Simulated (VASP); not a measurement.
# La3In (Pm-3m) in VASP: a series of runs

The runs below take La3In through single point, with r2SCAN.

Program: VASP 6.6.1. These are calculated values, not measurements. Logs are shortened: lines on timing, memory, paths and dates and some standing lists are left out, and cuts for length are marked.

## (1) The cell of the first run

It takes space group Pm-3m (No. 221, cubic). Conventional cell: a = 5.243 Å, b = 5.243 Å, c = 5.243 Å, α = 90.00°, β = 90.00°, γ = 90.00°. La (site symmetry 4/mmm) has 8 La at 3.71 Å and 4 In at 3.71 Å within 4.9 Å. Within 4.9 Å of In (site symmetry m-3m) lie 12 La at 3.71 Å.

## (2) Single point, r2SCAN

Contents of POSCAR:

```
La3In
1.0
    5.2427862525      0.0000000000      0.0000000000
    0.0000000000      5.2427862525      0.0000000000
    0.0000000000      0.0000000000      5.2427862525
La In
3 1
Direct
    0.0000000000      0.5000000000      0.5000000000
    0.5000000000      0.0000000000      0.5000000000
    0.5000000000      0.5000000000      0.0000000000
    0.0000000000      0.0000000000      0.0000000000
```

Contents of INCAR.step1:

```
ALGO = Normal ; EDIFF = 1E-4
ENCUT = 520 ; GGA = PE
ISMEAR = 1 ; LASPH = T
LCHARG = F ; LREAL = F
LWAVE = T ; NBANDS = 31
NELM = 100 ; PREC = Accurate
SIGMA = 0.1
```

Contents of INCAR.step2:

```
ALGO = Normal ; EDIFF = 1E-6
ENCUT = 520 ; ISIF = 2
ISMEAR = 1 ; ISTART = 1
LASPH = T ; LCHARG = F
LMIXTAU = T ; LREAL = F
LWAVE = F ; METAGGA = R2SCAN
NBANDS = 31 ; NELM = 100
PREC = Accurate ; SIGMA = 0.1
```

Contents of KPOINTS:

```
k-points
0
Gamma
  5 5 5
```

Potentials or basis: VASP PAW PBE potentials, release 64 (La, In_d).

The run is started by

```bash
> cat potpaw_PBE.64/La/POTCAR potpaw_PBE.64/In_d/POTCAR > POTCAR
> cp INCAR.step1 INCAR
> mpirun -np 1 vasp_std > vasp.out
> cp INCAR.step2 INCAR
> mpirun -np 1 vasp_std > vasp.out
```

OUTCAR:

```text
EDIFF = 1E-6
   ENCUT = 520
   ISIF = 2
   ISMEAR = 1
   ISTART = 1
   LASPH = T
   LREAL = F
   METAGGA = R2SCAN
   NELM = 100
   PREC = Accurate

 ion  position               nearest neighbor table
   1  0.000  0.500  0.500-   4 3.71   4 3.71   4 3.71   4 3.71
   2  0.500  0.000  0.500-   4 3.71   4 3.71   4 3.71   4 3.71
   3  0.500  0.500  0.000-   4 3.71   4 3.71   4 3.71   4 3.71
   4  0.000  0.000  0.000-   1 3.71   2 3.71   3 3.71   1 3.71   2 3.71   1 3.71   3 3.71   1 3.71
                             2 3.71   3 3.71   2 3.71   3 3.71

  LATTYP: Found a simple cubic cell.
 ALAT       =     5.2427862525

  Lattice vectors:

 A1 = (   5.2427862525,   0.0000000000,   0.0000000000)
 A2 = (   0.0000000000,   5.2427862525,   0.0000000000)
 A3 = (   0.0000000000,   0.0000000000,   5.2427862525)

Analysis of symmetry for initial positions (statically):
=====================================================================
 Subroutine PRICEL returns:
 Original cell was already a primitive cell.

 Routine SETGRP: Setting up the symmetry group for a
 simple cubic supercell.

 Subroutine GETGRP returns: Found 48 space group operations
 (whereof 48 operations were pure point group operations)
 out of a pool of 48 trial point group operations.

The static configuration has the point symmetry O_h .

Analysis of symmetry for dynamics (positions and initial velocities):
=====================================================================
 Subroutine PRICEL returns:
 Original cell was already a primitive cell.

 Routine SETGRP: Setting up the symmetry group for a
 simple cubic supercell.

 Subroutine GETGRP returns: Found 48 space group operations
 (whereof 48 operations were pure point group operations)
 out of a pool of 48 trial point group operations.

The dynamic configuration has the point symmetry O_h .

 Subroutine INISYM returns: Found 48 space group operations
 (whereof 48 operations are pure point group operations),
 and found     1 'primitive' translations

----------------------------------------------------------------------------------------

                                     Primitive cell

  volume of cell :     144.1075

  direct lattice vectors                    reciprocal lattice vectors
     5.242786253  0.000000000  0.000000000     0.190738274  0.000000000  0.000000000
     0.000000000  5.242786253  0.000000000     0.000000000  0.190738274  0.000000000
     0.000000000  0.000000000  5.242786253     0.000000000  0.000000000  0.190738274

  length of vectors
     5.242786253  5.242786253  5.242786253     0.190738274  0.190738274  0.190738274

  position of ions in fractional coordinates (direct lattice)
     0.000000000  0.500000000  0.500000000
     0.500000000  0.000000000  0.500000000
     0.500000000  0.500000000  0.000000000
     0.000000000  0.000000000  0.000000000

  ion indices of the primitive-cell ions
   primitive index   ion index
                 1           1
                 2           2
                 3           3
                 4           4

----------------------------------------------------------------------------------------

 KPOINTS: k-points

Automatic generation of k-mesh.
 Grid dimensions read from file:
 generate k-points for:    5    5    5

 Generating k-lattice:

  Cartesian coordinates                     Fractional coordinates (reciprocal lattice)
     0.038147655  0.000000000  0.000000000     0.200000000  0.000000000  0.000000000
     0.000000000  0.038147655  0.000000000     0.000000000  0.200000000  0.000000000
     0.000000000  0.000000000  0.038147655     0.000000000  0.000000000  0.200000000

  Length of vectors
     0.038147655  0.038147655  0.038147655

  Shift w.r.t. Gamma in fractional coordinates (k-lattice)
     0.000000000  0.000000000  0.000000000

 Subroutine IBZKPT returns following result:
 ===========================================

 Found     10 irreducible k-points:

 Following reciprocal coordinates:
            Coordinates               Weight
  0.000000  0.000000  0.000000      1.000000
  0.200000  0.000000  0.000000      6.000000
  0.400000  0.000000  0.000000      6.000000
  0.200000  0.200000  0.000000     12.000000
  0.400000  0.200000  0.000000     24.000000
  0.400000  0.400000  0.000000     12.000000
  0.200000  0.200000  0.200000      8.000000
  0.400000  0.200000  0.200000     24.000000
  0.400000  0.400000  0.200000     24.000000
  0.400000  0.400000  0.400000      8.000000
   k-points           NKPTS =     10   k-points in BZ     NKDIM =     10   number of bands    NBANDS=     31
   number of dos      NEDOS =    301   number of ions     NIONS =      4
   total plane-waves  NPLWV =  64000
   dimension x,y,z NGX =    40 NGY =   40 NGZ =   40
   dimension x,y,z NGXF=    80 NGYF=   80 NGZF=   80
   ions per type =               3   1
   NGX,Y,Z   is equivalent  to a cutoff of  12.68, 12.68, 12.68 a.u.
   NGXF,Y,Z  is equivalent  to a cutoff of  25.37, 25.37, 25.37 a.u.
 SYSTEM =  unknown system
   PREC   = accura    normal or accurate (medium, high low for compatibility)
   ISTART =      1    job   : 0-new  1-cont  2-samecut
   ICHARG =      0    charge: 1-file 2-atom 10-const
   ISPIN  =      1    spin polarized calculation?
   LNONCOLLINEAR =      F non collinear calculations
   LSORBIT =      F    spin-orbit coupling
   LASPH  =      T    aspherical Exc in radial PAW
   ENCUT  =  520.0 eV  38.22 Ry    6.18 a.u.   9.75  9.75  9.75*2*pi/ulx,y,z
   NELM   =    100;   NELMIN=  2; NELMDL=  0     # of ELM steps
   EDIFF  = 0.1E-05   stopping-criterion for ELM
   LREAL  =      F    real-space projection
[... 7 lines left out ...]
   TEBEG  =    0.0;   TEEND  =   0.0 temperature during run
   PSTRESS=    0.0 pullay stress
   NELECT =      46.0000    total number of electrons
   NUPDOWN=      -1.0000    fix difference up-down
   EMIN   =  10.00;   EMAX   =-10.00  energy-range for DOS
   EFERMI =   0.00;   METHOD = LEGACY
   ISMEAR =     1;   SIGMA  =   0.10  broadening in eV -4-tet -1-fermi 0-gaus
   EFERMI_NEDOS =   21; number of points for ismear=-14 and -15
   IALGO  =     38    algorithm
   IMIX   =      4    mixing-type and parameters
     AMIX     =   0.40;   BMIX     =  1.00
     AMIX_MAG =   1.60;   BMIX_MAG =  1.00
  volume/ion in A,a.u.               =      36.03       243.12
  Fermi-wavevector in a.u.,A,eV,Ry     =   1.118833  2.114288 17.031602  1.251787
  Thomas-Fermi vector in A             =   2.255467
   LORBIT       =      0    0 simple, 1 ext, 2 COOP (PROOUT), +10 PAW based schemes
   METAGGA = R2SCAN    functional components
   LHFCALC =     F    Hartree Fock is set to
   AEXX    =    0.0000 exact exchange contribution
   IVDW    =     0    specifies the selected vdW correction
   LEPSILON=     F    determine dielectric tensor
   LRPA    =     F    only Hartree local field effects (RPA)
 non-spin polarized calculation
 Methfessel and Paxton  Order N= 1 SIGMA  =   0.10
  energy-cutoff  :      520.00
  volume of cell :      144.11
 maximum number of plane-waves:      3892
 NGX is ok and might be reduce to    40
   NGX = 19   NGY = 19   NGZ = 19

 number of electron      46.0000012 magnetization

 Free energy of the ion-electron system (eV)
  ---------------------------------------------------
  ext. energy  EPLUGINS =         0.00000000
  ---------------------------------------------------
  free energy    TOTEN  =      -113.22069345 eV

  energy without entropy =     -113.22827819  energy(sigma->0) =     -113.22322170

 E-fermi :   7.3172     XC(G=0): -10.1512

 val. band max:        7.2480600096   @ k =   0.4000   0.4000   0.4000
 cond. band min:       7.3919947307   @ k =   0.4000   0.2000   0.2000
 fundamental gap:      0.1439347211
 Fermi energy:         7.3171915304

 k-point     1 :       0.0000    0.0000    0.0000
  band No.  band energies     occupation
      1     -26.9731      2.00000
      2     -26.7427      2.00000
      3     -26.7427      2.00000
      4     -10.6534      2.00000
      5     -10.6534      2.00000
      6     -10.6534      2.00000
[... 23 lines left out ...]
     30       9.2113     -0.00000
     31       9.2122     -0.00000

 k-point     2 :       0.2000    0.0000    0.0000
  band No.  band energies     occupation
      1     -26.9540      2.00000
      2     -26.7622      2.00000
      3     -26.7424      2.00000
      4     -10.6034      2.00000
      5     -10.6034      2.00000
      6     -10.5762      2.00000
[... 23 lines left out ...]
     30       9.2078     -0.00000
     31       9.2082     -0.00000

 k-point     3 :       0.4000    0.0000    0.0000
  band No.  band energies     occupation
      1     -26.9094      2.00000
      2     -26.8074      2.00000
      3     -26.7419      2.00000
      4     -10.4981      2.00000
      5     -10.4981      2.00000
      6     -10.3600      2.00000
[... 23 lines left out ...]
     30       9.0709     -0.00000
     31       9.0723     -0.00000

 k-point     4 :       0.2000    0.2000    0.0000
  band No.  band energies     occupation
      1     -26.9363      2.00000
      2     -26.7692      2.00000
      3     -26.7529      2.00000
      4     -10.6450      2.00000
      5     -10.5511      2.00000
      6     -10.4336      2.00000
[... 23 lines left out ...]
     30       9.0926     -0.00000
     31       9.2209     -0.00000

 k-point     5 :       0.4000    0.2000    0.0000
  band No.  band energies     occupation
      1     -26.8944      2.00000
      2     -26.8075      2.00000
      3     -26.7564      2.00000
      4     -10.5770      2.00000
      5     -10.4380      2.00000
      6     -10.3483      2.00000
[... 23 lines left out ...]
     30       9.0953     -0.00000
     31       9.1910     -0.00000

 k-point     6 :       0.4000    0.4000    0.0000
  band No.  band energies     occupation
      1     -26.8569      2.00000
      2     -26.8117      2.00000
      3     -26.7888      2.00000
      4     -10.6203      2.00000
      5     -10.5121      2.00000
      6     -10.2900      2.00000
[... 23 lines left out ...]
     30       9.0423     -0.00000
     31       9.1454     -0.00000

 k-point     7 :       0.2000    0.2000    0.2000
  band No.  band energies     occupation
      1     -26.9202      2.00000
      2     -26.7689      2.00000
      3     -26.7689      2.00000
      4     -10.7188      2.00000
      5     -10.4089      2.00000
      6     -10.4089      2.00000
[... 23 lines left out ...]
     30       9.0101     -0.00000
     31       9.1121     -0.00000

 k-point     8 :       0.4000    0.2000    0.2000
  band No.  band energies     occupation
      1     -26.8817      2.00000
      2     -26.8074      2.00000
      3     -26.7684      2.00000
      4     -10.7098      2.00000
      5     -10.3865      2.00000
      6     -10.3571      2.00000
[... 23 lines left out ...]
     30       9.0862     -0.00000
     31       9.2111     -0.00000

 k-point     9 :       0.4000    0.4000    0.2000
  band No.  band energies     occupation
      1     -26.8501      2.00000
      2     -26.8113      2.00000
      3     -26.7948      2.00000
      4     -10.7989      2.00000
      5     -10.5192      2.00000
      6     -10.3631      2.00000
[... 23 lines left out ...]
     30       9.1218     -0.00000
     31       9.1555     -0.00000

 k-point    10 :       0.4000    0.4000    0.4000
  band No.  band energies     occupation
      1     -26.8329      2.00000
      2     -26.8107      2.00000
      3     -26.8107      2.00000
      4     -10.9679      2.00000
      5     -10.5198      2.00000
      6     -10.5081      2.00000
[... 23 lines left out ...]
     30       9.1615     -0.00000
     31       9.1691     -0.00000

------------------------ aborting loop because EDIFF is reached ----------------------------------------

  FORCE on cell =-STRESS in cart. coord.  units (eV):
  Direction    XX          YY          ZZ          XY          YZ          ZX
  --------------------------------------------------------------------------------------
  -------------------------------------------------------------------------------------
  Total       -2.9565661     -2.9565661     -2.9565661     -0.0000000     -0.0000000      0.0000000
  in kB      -32.8709095    -32.8709095    -32.8709095     -0.0000000     -0.0000000      0.0000000
  external PRESSURE =     -32.8709095 kB  Pullay stress =       0.0000000 kB

 VOLUME and BASIS-vectors are now :
 -----------------------------------------------------------------------------
  energy-cutoff  :      520.00
  volume of cell :      144.11
      direct lattice vectors                 reciprocal lattice vectors
     5.242786253  0.000000000  0.000000000     0.190738274  0.000000000  0.000000000
     0.000000000  5.242786253  0.000000000     0.000000000  0.190738274  0.000000000
     0.000000000  0.000000000  5.242786253     0.000000000  0.000000000  0.190738274

 POSITION                                       TOTAL-FORCE (eV/Angst)
 -----------------------------------------------------------------------------------
      0.00000      2.62139      2.62139         0.000000      0.000000      0.000000
      2.62139      0.00000      2.62139         0.000000      0.000000      0.000000
      2.62139      2.62139      0.00000         0.000000      0.000000      0.000000
      0.00000      0.00000      0.00000         0.000000      0.000000      0.000000
 -----------------------------------------------------------------------------------
    total drift:                               -0.000000      0.000000     -0.000000

  FREE ENERGIE OF THE ION-ELECTRON SYSTEM (eV)
  ---------------------------------------------------
  free  energy   TOTEN  =      -113.2206934478 eV

  energy  without entropy=     -113.2282781902  energy(sigma->0) =     -113.22322170
```

Run time: 2.2 min. Hardware: 1 thread of Intel Xeon 6975P-C (Granite Rapids), shared host; peak memory 0.29 GiB.

What came out:

| Quantity | Value |
| --- | --- |
| Free energy | -113.2207 eV |
| Pressure | -3.3 GPa |
| Band gap on the k mesh | zero (bands 23 and 24 overlap by 0.99 eV) |

Caveat: the cell stands under tension; the PAW data sets were made with another functional, which shifts forces and pressure a little; spin-orbit coupling is left out, which moves the levels of the heavy elements.

## (3) Single point, r2SCAN

This run uses another cell than the first one, of 37.36 Å³/atom.

Contents of POSCAR:

```
La3In
1.0
    5.3067289721      0.0000000000      0.0000000000
    0.0000000000      5.3067289721      0.0000000000
    0.0000000000      0.0000000000      5.3067289721
La In
3 1
Direct
    0.0000000000      0.5000000000      0.5000000000
    0.5000000000      0.0000000000      0.5000000000
    0.5000000000      0.5000000000      0.0000000000
    0.0000000000      0.0000000000      0.0000000000
```

Contents of INCAR.step1:

```
  PREC = Accurate
  ENCUT = 520
  ISMEAR = 1
  SIGMA = 0.1
  LREAL = F
  LASPH = T
  NELM = 80
  NBANDS = 31
  GGA = PE
  ALGO = Normal
  EDIFF = 1E-4
  LWAVE = T
  LCHARG = F
```

Contents of INCAR.step2:

```
  PREC = Accurate
  ENCUT = 520
  EDIFF = 1E-6
  ISMEAR = 1
  SIGMA = 0.1
  LREAL = F
  LASPH = T
  NELM = 80
  ALGO = Normal
  ISIF = 2
  LWAVE = F
  LCHARG = F
  METAGGA = R2SCAN
  LMIXTAU = T
  NBANDS = 31
  ISTART = 1
```

Contents of KPOINTS:

```
Automatic mesh
0
Gamma
  5 5 5
```

Potentials or basis: VASP PAW PBE potentials, release 64 (La, In_d).

The run is started by

```bash
> cat potpaw_PBE.64/La/POTCAR potpaw_PBE.64/In_d/POTCAR > POTCAR
> cp INCAR.step1 INCAR
> mpirun -np 1 vasp_std > vasp.out
> cp INCAR.step2 INCAR
> mpirun -np 1 vasp_std > vasp.out
```

Run time: 2 min. Hardware: 1 thread of Intel Xeon 6975P-C (Granite Rapids), shared host; peak memory 0.29 GiB.

The run converged. Its results:

```yaml
Free_energy: -113.0993 eV
Pressure: -4.1 GPa
Band_gap_on_the_k_mesh: zero (bands 23 and 24 overlap by 0.92 eV)
```

Levels at points of the mesh, in eV from the Fermi level:
```csv
k point,band 20,band 21,band 22,band 23,band 24,band 25,band 26,band 27
"(0.00, 0.00, 0.00)",-0.67,-0.67,-0.67,-0.66,-0.66,0.71,0.71,0.71
```

Caveat: the cell stands under tension; the PAW data sets were made with another functional, which shifts forces and pressure a little; spin-orbit coupling is left out, which moves the levels of the heavy elements.

The gap in the log of VASP goes by the Fermi energy; the results here count the filled bands.